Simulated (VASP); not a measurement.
**VASP 6.6.1 run: YHSe**

INCAR

```
LCHARG = .FALSE.
EDIFF = 1E-7
NSW = 0
ENCUT = 520
NBANDS = 16
LWAVE = .FALSE.
PREC = Accurate
LREAL = .FALSE.
SIGMA = 0.02
ADDGRID = .TRUE.
ISIF = 2
GGA = PE
LASPH = .TRUE.
IBRION = -1
ISMEAR = -1
NELM = 120
AMIX = 0.1
```

KPOINTS

```
KPOINTS created by Atomic Simulation Environment
0
Gamma
12 12 6
0 0 0
```

POSCAR

```
Y  H  Se
 1.0000000000000000
     3.8389301558133062    0.0000000000000000    0.0000000000000000
    -1.9194650779066531    3.3246110382884764    0.0000000000000000
     0.0000000000000000    0.0000000000000000    3.7812028514999998
 Y   H   Se
   1   1   1
Cartesian
  0.0000000000000000  0.0000000000000000  0.0000000000000000
 -0.0000000000000000  2.2164073588589837  0.0000000000000000
  1.9194650779066527  1.1082036794294918  1.8906014257500003
```

The recommended PBE PAW datasets give the neutral cell 18 valence electrons.

Command

```
mpirun -np 1 vasp_std
```

Q: How does this run end, and what does it give?

A: It converged. Results: gap between bands v and c on the k mesh 1.19 eV; least direct gap on the k mesh 1.81 eV; pressure 3.3 GPa. Band v is the last that the valence electrons fill when counted band by band, and c is the next.

OSZICAR

```
N       E                     dE             d eps       ncg     rms          rms(c)
DAV:   1     0.617767791838E+02    0.61777E+02   -0.90070E+03  2440   0.107E+03
DAV:   2    -0.154699502279E+02   -0.77247E+02   -0.74294E+02  3232   0.210E+02
DAV:   3    -0.187107630248E+02   -0.32408E+01   -0.32248E+01  3328   0.349E+01
DAV:   4    -0.187955849599E+02   -0.84822E-01   -0.84791E-01  3160   0.529E+00
DAV:   5    -0.187971204079E+02   -0.15354E-02   -0.15354E-02  3240   0.587E-01    0.294E+01
DAV:   6    -0.183894624767E+02    0.40766E+00   -0.12138E-01  3080   0.208E+00    0.275E+01
DAV:   7    -0.180034918714E+02    0.38597E+00   -0.58565E+00  3024   0.137E+01    0.139E+01
DAV:   8    -0.186729870554E+02   -0.66950E+00   -0.85981E+00  2848   0.157E+01    0.669E+00
DAV:   9    -0.176466754273E+02    0.10263E+01   -0.32131E+00  2752   0.102E+01    0.111E+00
DAV:  10    -0.176495676839E+02   -0.28923E-02   -0.14479E-01  3048   0.256E+00    0.221E+00
DAV:  11    -0.176460146426E+02    0.35530E-02   -0.17608E-02  2848   0.729E-01    0.185E-01
DAV:  12    -0.176458965083E+02    0.11813E-03   -0.17563E-03  3184   0.244E-01    0.728E-01
DAV:  13    -0.176458929254E+02    0.35829E-05   -0.37283E-05  2960   0.456E-02    0.471E-01
DAV:  14    -0.176458113122E+02    0.81613E-04   -0.52928E-04  2920   0.140E-01    0.181E-01
DAV:  15    -0.176458138764E+02   -0.25643E-05   -0.30318E-05  2944   0.430E-02    0.185E-01
DAV:  16    -0.176458157088E+02   -0.18323E-05   -0.61067E-07  3344   0.627E-03    0.168E-01
DAV:  17    -0.176458164323E+02   -0.72355E-06   -0.15871E-05  2680   0.300E-02    0.269E-02
DAV:  18    -0.176458166849E+02   -0.25252E-06   -0.13206E-06  3272   0.786E-03    0.194E-02
DAV:  19    -0.176458167335E+02   -0.48650E-07   -0.15987E-08  1592   0.916E-04
   1 F= -.17645817E+02 E0= -.17645817E+02  d E =-.574253E-12
```

On sound settings PBE gives a gap of 1.19 eV on its mesh and a pressure of 3.3 GPa for the intended cell.

Time and hardware: the VASP run behind this (3 atoms in its input) needed 1.7 min of wall time on one MPI rank of Intel Xeon Platinum 8488C. The host was shared with other jobs.
